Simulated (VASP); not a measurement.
# C on the N site in a supercell of GaN, part 14 of 17

Wanted: what C on the N site costs in GaN and how the lattice relaxes round it. The start is a cell from a database of measured crystal structures.

VASP 6.6.1, plane waves and PAW; the level of theory is named at each step.

Still holding for the runs below: The k-mesh is coarse for exact exchange; levels may shift by about 0.1 eV on a finer one.

So far. Step 21 (Perfect supercell, share of exact exchange, functional …): Energy at zero smearing: -527.75191 eV. Step 22 (Defect, share of exact exchange, functional HSE06 …): Energy at zero smearing: -521.71239 eV.

The database entry behind the starting cell differs from later determinations by our own check (about 0.3 % short, ideal inner coordinate), so it need not match the best structure at ambient conditions.

### Step 23. Perfect supercell, share of exact exchange, functional HSE06, share of exact exchange 0.3

This step: HSE06; plane waves and PAW (Ga, N) (VASP 6.6.1).

System of this step: GaN. The cell holds 72 atoms: 36 Ga and 36 N. Cell: a = 9.742 Å, b = 9.742 Å, c = 10.566 Å, α = 90.0°, β = 90.0°, γ = 120.0°. It derives from GaN.

The input, INCAR:

```
SYSTEM = GaN
PREC = Normal
ENCUT = 400
EDIFF = 1E-04
NELM = 100
ISMEAR = 0
SIGMA = 0.05
LREAL = Auto
ALGO = All
LHFCALC = .TRUE.
AEXX = 0.3
GGA = PE
HFSCREEN = 0.2
LASPH = .TRUE.
NBANDS = 194
PRECFOCK = Fast
LORBIT = 11
LWAVE = .FALSE.
LCHARG = .FALSE.
ISYM = 0
```

The input, POSCAR:

```
GaN
1.0
    9.7424511399      0.0000000000      0.0000000000
   -4.8712255698      8.4372101820      0.0000000000
    0.0000000000      0.0000000000     10.5659880522
Ga N
36 36
Direct
    0.2222222222      0.1111111111      0.2495338676
    0.2222222222      0.1111111111      0.7495338676
    0.2222222222      0.4444444444      0.2495338676
    0.2222222222      0.4444444444      0.7495338676
    0.2222222222      0.7777777778      0.2495338676
    0.2222222222      0.7777777778      0.7495338676
    0.5555555556      0.1111111111      0.2495338676
    0.5555555556      0.1111111111      0.7495338676
    0.5555555556      0.4444444444      0.2495338676
    0.5555555556      0.4444444444      0.7495338676
    0.5555555556      0.7777777778      0.2495338676
    0.5555555556      0.7777777778      0.7495338676
    0.8888888889      0.1111111111      0.2495338676
    0.8888888889      0.1111111111      0.7495338676
    0.8888888889      0.4444444444      0.2495338676
    0.8888888889      0.4444444444      0.7495338676
    0.8888888889      0.7777777778      0.2495338676
    0.8888888889      0.7777777778      0.7495338676
    0.1111111111      0.2222222222      0.4995338676
    0.1111111111      0.2222222222      0.9995338676
    0.1111111111      0.5555555556      0.4995338676
    0.1111111111      0.5555555556      0.9995338676
    0.1111111111      0.8888888889      0.4995338676
    0.1111111111      0.8888888889      0.9995338676
    0.4444444444      0.2222222222      0.4995338676
    0.4444444444      0.2222222222      0.9995338676
    0.4444444444      0.5555555556      0.4995338676
    0.4444444444      0.5555555556      0.9995338676
    0.4444444444      0.8888888889      0.4995338676
    0.4444444444      0.8888888889      0.9995338676
    0.7777777778      0.2222222222      0.4995338676
    0.7777777778      0.2222222222      0.9995338676
    0.7777777778      0.5555555556      0.4995338676
    0.7777777778      0.5555555556      0.9995338676
    0.7777777778      0.8888888889      0.4995338676
    0.7777777778      0.8888888889      0.9995338676
    0.2222222222      0.1111111111      0.4379661324
    0.2222222222      0.1111111111      0.9379661324
    0.2222222222      0.4444444444      0.4379661324
    0.2222222222      0.4444444444      0.9379661324
    0.2222222222      0.7777777778      0.4379661324
    0.2222222222      0.7777777778      0.9379661324
    0.5555555556      0.1111111111      0.4379661324
    0.5555555556      0.1111111111      0.9379661324
    0.5555555556      0.4444444444      0.4379661324
    0.5555555556      0.4444444444      0.9379661324
    0.5555555556      0.7777777778      0.4379661324
    0.5555555556      0.7777777778      0.9379661324
    0.8888888889      0.1111111111      0.4379661324
    0.8888888889      0.1111111111      0.9379661324
    0.8888888889      0.4444444444      0.4379661324
    0.8888888889      0.4444444444      0.9379661324
    0.8888888889      0.7777777778      0.4379661324
    0.8888888889      0.7777777778      0.9379661324
    0.1111111111      0.2222222222      0.1879661324
    0.1111111111      0.2222222222      0.6879661324
    0.1111111111      0.5555555556      0.1879661324
    0.1111111111      0.5555555556      0.6879661324
    0.1111111111      0.8888888889      0.1879661324
    0.1111111111      0.8888888889      0.6879661324
    0.4444444444      0.2222222222      0.1879661324
    0.4444444444      0.2222222222      0.6879661324
    0.4444444444      0.5555555556      0.1879661324
    0.4444444444      0.5555555556      0.6879661324
    0.4444444444      0.8888888889      0.1879661324
    0.4444444444      0.8888888889      0.6879661324
    0.7777777778      0.2222222222      0.1879661324
    0.7777777778      0.2222222222      0.6879661324
    0.7777777778      0.5555555556      0.1879661324
    0.7777777778      0.5555555556      0.6879661324
    0.7777777778      0.8888888889      0.1879661324
    0.7777777778      0.8888888889      0.6879661324
```

The input, KPOINTS:

```
Automatic mesh
0
Gamma
1 1 1
0 0 0
```

Potentials, in the order of the species: Ga and N (PBE family, release 64).

Launch:

```bash
$ export OMP_NUM_THREADS=5
$ mpirun -np 1 vasp_gam
```

Log:

```text
[... set-up lines as in an earlier step ...]
 entering main loop
       N       E                     dE             d eps       ncg     rms           ort
SDA:   1    -0.543492365376E+03   -0.54349E+03    0.00000E+00   194   0.848E+01   0.000E+00
 gam= 0.000 g(H,U,f)=  0.781E+01 0.674E+00 0.133E-13 ort(H,U,f) = 0.000E+00 0.000E+00 0.000E+00
 gam= 0.000 trial= 0.400  step=  0.7892 mean=  0.4000
CGA:   2    -0.546849371605E+03   -0.33570E+01   -0.33468E+01   194   0.107E+01   0.574E-01
 gam= 0.126 g(H,U,f)=  0.685E+00 0.384E+00 0.538E-11 ort(H,U,f) =-0.387E+00 0.444E+00 0.686E-11
 gam= 0.126 trial= 0.439  step=  0.6226 mean=  0.4389
CGA:   3    -0.547187185949E+03   -0.33781E+00   -0.33499E+00   194   0.225E+00   0.243E-01
 gam= 0.210 g(H,U,f)=  0.181E+00 0.438E-01 0.159E-14 ort(H,U,f) =-0.106E+00 0.130E+00 0.351E-14
 gam= 0.210 trial= 0.457  step=  0.8568 mean=  0.4573
CGA:   4    -0.547286598363E+03   -0.99412E-01   -0.98562E-01   194   0.387E-01   0.396E-02
 gam= 0.172 g(H,U,f)=  0.311E-01 0.765E-02 0.545E-15 ort(H,U,f) =-0.234E-01 0.273E-01 0.227E-14
 gam= 0.172 trial= 0.497  step=  0.7390 mean=  0.4972
CGA:   5    -0.547301209251E+03   -0.14611E-01   -0.14568E-01   194   0.776E-02   0.310E-03
 gam= 0.200 g(H,U,f)=  0.644E-02 0.132E-02 0.893E-18 ort(H,U,f) =-0.448E-02 0.479E-02 0.555E-17
 gam= 0.200 trial= 0.521  step=  0.7331 mean=  0.5214
CGA:   6    -0.547304080667E+03   -0.28714E-02   -0.28690E-02   194   0.125E-02   0.187E-04
 gam= 0.161 g(H,U,f)=  0.102E-02 0.235E-03 0.852E-22 ort(H,U,f) =-0.864E-03 0.882E-03 0.211E-20
 gam= 0.161 trial= 0.543  step=  0.7505 mean=  0.5426
CGA:   7    -0.547304550688E+03   -0.47002E-03   -0.47119E-03   194   0.232E-03  -0.115E-04
 gam= 0.185 g(H,U,f)=  0.182E-03 0.494E-04 0.134E-15 ort(H,U,f) =-0.171E-03 0.159E-03 0.170E-14
 gam= 0.185 trial= 0.563  step=  0.7384 mean=  0.5634
CGA:   8    -0.547304636000E+03   -0.85312E-04   -0.84701E-04   194   0.531E-04   0.695E-05
 gam= 0.229 g(H,U,f)=  0.421E-04 0.110E-04 0.143E-21 ort(H,U,f) =-0.249E-04 0.318E-04 0.616E-22
 gam= 0.229 trial= 0.581  step=  0.5809 mean=  0.5809
 final diagonalization occupied
   1 F= -.54730464E+03 E0= -.54730464E+03  d E =-.201456E-12
```

Elapsed: 4.5 min, on 1 × NVIDIA H100 80GB HBM3, 81559 MiB with 1 MPI rank of AMD EPYC 7R13 (Zen 3), card shared with another run, shared host; peak memory 1.5 GiB.

From OUTCAR (step 23):

```text
 POSITION                                       TOTAL-FORCE (eV/Angst)
 -----------------------------------------------------------------------------------
      1.62374      0.93747      2.63657        -0.000026     -0.000107     -0.033594
      1.62374      0.93747      7.91957        -0.000439      0.000212     -0.033060
      0.00000      3.74987      2.63657         0.000120     -0.000354     -0.033671
      0.00000      3.74987      7.91957         0.000207     -0.000525     -0.033041
     -1.62374      6.56227      2.63657        -0.000038      0.000105     -0.033502
     -1.62374      6.56227      7.91957         0.000235     -0.000111     -0.033313
      4.87123      0.93747      2.63657         0.000110     -0.000038     -0.033416
      4.87123      0.93747      7.91957         0.000020     -0.000303     -0.032957
      3.24748      3.74987      2.63657         0.000389     -0.000065     -0.033344
      3.24748      3.74987      7.91957        -0.000087      0.000043     -0.033155
      1.62374      6.56227      2.63657         0.000446      0.000228     -0.033874
      1.62374      6.56227      7.91957         0.000257     -0.000060     -0.033157
      8.11871      0.93747      2.63657         0.000287     -0.000314     -0.033941
      8.11871      0.93747      7.91957         0.000801     -0.000136     -0.033021
[...]
-----------------------------------------------------------------------------------
    total drift:                               -0.000444     -0.000321      0.901262

  FREE ENERGIE OF THE ION-ELECTRON SYSTEM (eV)
  ---------------------------------------------------
  free  energy   TOTEN  =      -547.3046359997 eV

  energy  without entropy=     -547.3046359997  energy(sigma->0) =     -547.30463600

[... 2 parts as in an earlier step ...]

[... 1 further part left out ...]
[key lines of the parts left out:]
E-fermi :   1.8683
```

Energy at zero smearing: -547.30464 eV.

### Step 24. Defect, share of exact exchange, functional HSE06, share of exact exchange 0.3

This step: HSE06; plane waves and PAW (Ga, C, N) (VASP 6.6.1).

System of this step: Ga36CN35. The cell holds 72 atoms: 36 Ga, 1 C and 35 N. Cell: a = 9.742 Å, b = 9.742 Å, c = 10.566 Å, α = 90.0°, β = 90.0°, γ = 120.0°. It derives from GaN. Nearest the centre at fractional (0.222, 0.111, 0.438): C37 at 0.00 Å, Ga25 at 1.96 Å, Ga23 at 1.96 Å, Ga19 at 1.96 Å, Ga1 at 1.96 Å, N53 at 3.26 Å, N43 at 3.26 Å, N39 at 3.26 Å. The cell carries charge −1.

This cell carries charge -1, set by NELECT and balanced by a uniform background.

INCAR, as its differences from that of step 23:

```diff
@@ -1,2 +1,2 @@
-SYSTEM = GaN
+SYSTEM = Ga36CN35
 PREC = Normal
@@ -14,2 +14,3 @@
 LASPH = .TRUE.
+NELECT = 288
 NBANDS = 194
```

The input, POSCAR:

```
Ga36CN35
1.0
    9.7424511399      0.0000000000      0.0000000000
   -4.8712255698      8.4372101820      0.0000000000
    0.0000000000      0.0000000000     10.5659880522
Ga C N
36 1 35
Direct
    0.2220673183      0.1110455081      0.2522020163
    0.2220235360      0.1107959514      0.7473423536
    0.2213455365      0.4429051721      0.2502312880
    0.2220126724      0.4441967820      0.7495223191
    0.2215643496      0.7782816603      0.2502670909
    0.2222433283      0.7774582852      0.7494098334
    0.5548517615      0.1119141622      0.2502101767
    0.5555160381      0.1110545503      0.7493743004
    0.5550110253      0.4430575026      0.2502349110
    0.5556912929      0.4443044810      0.7495171429
    0.5556591401      0.7776668066      0.2504766758
    0.5556812671      0.7775719020      0.7491153431
    0.8900608851      0.1118236799      0.2502059189
    0.8886577711      0.1109783107      0.7493530600
    0.8889055927      0.4443887003      0.2497862830
    0.8888946307      0.4442828953      0.7494722354
    0.8904703287      0.7782905495      0.2502480381
    0.8890008382      0.7774880204      0.7494174039
    0.1126201349      0.2205698573      0.4992685582
    0.1109150457      0.2219492641      0.9984634216
    0.1112758304      0.5556051030      0.4995149905
    0.1112725405      0.5555429716      0.9998783780
    0.1130454997      0.8922573248      0.4991939701
    0.1112059620      0.8887507867      0.9984818519
    0.4410292918      0.2206921948      0.4991826449
    0.4442215641      0.2220689551      0.9985382671
    0.4439515467      0.5544958889      0.4988533147
    0.4444690744      0.5555130340      0.0000304886
    0.4440877212      0.8894702717      0.4986077873
    0.4445424198      0.8888613982      0.9999629462
    0.7776526401      0.2220815403      0.4995186903
    0.7776057558      0.2220295829      0.9998478198
    0.7777801552      0.5556792577      0.4995250917
    0.7776681873      0.5555593182      0.9999077864
    0.7791377917      0.8894701147      0.4985996092
    0.7778254277      0.8888106682      0.9999495550
    0.2221422891      0.1111986761      0.4383060754
    0.2220223619      0.1109172180      0.9366200317
    0.2216958636      0.4458393842      0.4383436333
    0.2226709157      0.4450493500      0.9379298185
    0.2218097894      0.7758037436      0.4383325983
    0.2228101691      0.7773709145      0.9378597952
    0.5574838854      0.1118169901      0.4383283907
    0.5557219044      0.1105728359      0.9378388097
    0.5576249151      0.4459276107      0.4383530104
    0.5558335435      0.4451106295      0.9379433306
    0.5557645272      0.7778018340      0.4385826833
    0.5556257681      0.7777238441      0.9379693434
    0.8874256812      0.1117646312      0.4382892098
    0.8879691126      0.1105508293      0.9377964728
    0.8889865685      0.4444825569      0.4382642957
    0.8888682325      0.4443674127      0.9380898964
    0.8877812356      0.7758056899      0.4383212036
    0.8881631390      0.7773677060      0.9378713789
    0.1103140345      0.2226631594      0.1850861683
    0.1099730744      0.2229622348      0.6901952551
    0.1112093857      0.5555531441      0.1880587539
    0.1109590833      0.5552703946      0.6883748326
    0.1107001160      0.8876755234      0.1850951284
    0.1102165814      0.8866588670      0.6901271463
    0.4454216421      0.2227533887      0.1851414150
    0.4462321114      0.2230740573      0.6901569760
    0.4443525972      0.5553891677      0.1884433172
    0.4444146894      0.5554132622      0.6879426879
    0.4445459900      0.8888991198      0.1884018916
    0.4445898924      0.8886573549      0.6877648230
    0.7775871331      0.2221032973      0.1880302653
    0.7777250952      0.2222204342      0.6883310793
    0.7777719388      0.5555322344      0.1880686608
    0.7778728099      0.5553040808      0.6883955753
    0.7779434345      0.8888048762      0.1883877750
    0.7777882271      0.8886414147      0.6877478793
```

KPOINTS is that of step 23.

The projector-augmented-wave data sets are Ga, C and N (PBE family, release 64).

Log:

```text
[... set-up lines as in an earlier step ...]
 entering main loop
       N       E                     dE             d eps       ncg     rms           ort
SDA:   1    -0.537366000440E+03   -0.53737E+03    0.00000E+00   194   0.845E+01   0.000E+00
 gam= 0.000 g(H,U,f)=  0.779E+01 0.667E+00 0.181E-10 ort(H,U,f) = 0.000E+00 0.000E+00 0.000E+00
 gam= 0.000 trial= 0.400  step=  0.7916 mean=  0.4000
CGA:   2    -0.540721998892E+03   -0.33560E+01   -0.33456E+01   194   0.105E+01   0.582E-01
 gam= 0.124 g(H,U,f)=  0.671E+00 0.376E+00 0.652E-14 ort(H,U,f) =-0.378E+00 0.436E+00 0.923E-14
 gam= 0.124 trial= 0.439  step=  0.6257 mean=  0.4392
CGA:   3    -0.541054694945E+03   -0.33270E+00   -0.32989E+00   194   0.226E+00   0.238E-01
 gam= 0.216 g(H,U,f)=  0.183E+00 0.438E-01 0.179E-13 ort(H,U,f) =-0.103E+00 0.127E+00 0.418E-13
 gam= 0.216 trial= 0.458  step=  0.8463 mean=  0.4578
CGA:   4    -0.541153528402E+03   -0.98833E-01   -0.98002E-01   194   0.394E-01   0.395E-02
 gam= 0.174 g(H,U,f)=  0.317E-01 0.765E-02 0.312E-12 ort(H,U,f) =-0.230E-01 0.270E-01 0.171E-11
 gam= 0.174 trial= 0.497  step=  0.7288 mean=  0.4967
CGA:   5    -0.541168163551E+03   -0.14635E-01   -0.14594E-01   194   0.802E-02   0.307E-03
 gam= 0.204 g(H,U,f)=  0.652E-02 0.150E-02 0.492E-17 ort(H,U,f) =-0.458E-02 0.489E-02 0.156E-16
 gam= 0.204 trial= 0.520  step=  0.7331 mean=  0.5199
CGA:   6    -0.541171127095E+03   -0.29635E-02   -0.29612E-02   194   0.134E-02   0.169E-04
 gam= 0.167 g(H,U,f)=  0.109E-02 0.250E-03 0.287E-17 ort(H,U,f) =-0.850E-03 0.867E-03-0.131E-16
 gam= 0.167 trial= 0.541  step=  0.7112 mean=  0.5412
CGA:   7    -0.541171603493E+03   -0.47640E-03   -0.47713E-03   194   0.286E-03  -0.891E-05
 gam= 0.214 g(H,U,f)=  0.224E-03 0.623E-04 0.335E-17 ort(H,U,f) =-0.174E-03 0.165E-03 0.211E-19
 gam= 0.214 trial= 0.558  step=  0.6671 mean=  0.5582
CGA:   8    -0.541171698519E+03   -0.95026E-04   -0.94767E-04   194   0.716E-04   0.472E-05
 gam= 0.250 g(H,U,f)=  0.566E-04 0.150E-04 0.488E-18 ort(H,U,f) =-0.322E-04 0.369E-04-0.120E-17
 gam= 0.250 trial= 0.569  step=  0.5916 mean=  0.5691
 final diagonalization occupied
   1 F= -.54117170E+03 E0= -.54117170E+03  d E =-.777805E-12
```

Run time: 4.6 min. Hardware: 1 × NVIDIA H100 80GB HBM3, 81559 MiB with 1 MPI rank; peak memory 1.4 GiB.

OUTCAR, selected parts (step 24):

```text
 POSITION                                       TOTAL-FORCE (eV/Angst)
 -----------------------------------------------------------------------------------
      1.62255      0.93691      2.66476        -0.000815     -0.000554      0.048640
      1.62334      0.93481      7.89641         0.003827      0.009417     -0.018981
     -0.00104      3.73688      2.64394        -0.004472     -0.004580     -0.017587
     -0.00084      3.74778      7.91944        -0.012368     -0.031079     -0.022855
     -1.63261      6.56653      2.64432        -0.013825     -0.003339     -0.017968
     -1.62198      6.55958      7.91826        -0.034561      0.004257     -0.018393
      4.86046      0.94424      2.64372        -0.001124      0.010612     -0.012660
      4.87112      0.93699      7.91788        -0.019921      0.031180     -0.018317
      3.24893      3.73817      2.64398         0.001955     -0.011516     -0.012066
      3.24949      3.74869      7.91939         0.008787     -0.037538     -0.021999
      1.62529      6.56134      2.64653        -0.000936      0.001881     -0.009599
      1.62597      6.56054      7.91514        -0.005275      0.001242     -0.024120
      8.12666      0.94348      2.64367         0.011675      0.010102     -0.013932
      8.11710      0.93635      7.91766         0.027503      0.031637     -0.011964
[...]
-----------------------------------------------------------------------------------
    total drift:                               -0.015789     -0.021436      0.618589

  FREE ENERGIE OF THE ION-ELECTRON SYSTEM (eV)
  ---------------------------------------------------
  free  energy   TOTEN  =      -541.1716985193 eV

  energy  without entropy=     -541.1716985193  energy(sigma->0) =     -541.17169852

[... 2 parts as in an earlier step ...]

[... 1 further part left out ...]
[key lines of the parts left out:]
E-fermi :   2.2803
```

Energy at zero smearing: -541.17170 eV.

(Continued in part 15 of 17.)

[Lines on the potential files, build, host, timing and source positions are cut from VASP's logs without a mark.]

[Logs are printed without paths, hosts, clocks, repeated set-up lines and the standing remarks that a program may print on its own settings, such as how far it seeks lower states.]

[Hosts, paths, dates, database ids (printed as entryN), source tags and the programs' standing remarks are cut or masked in the printed files.]

[In band tables of VASP the shares of atoms and orbitals are scaled to a sum of 1 inside the atoms' spheres.]

[Runs that stopped without an error message from VASP are left out.]
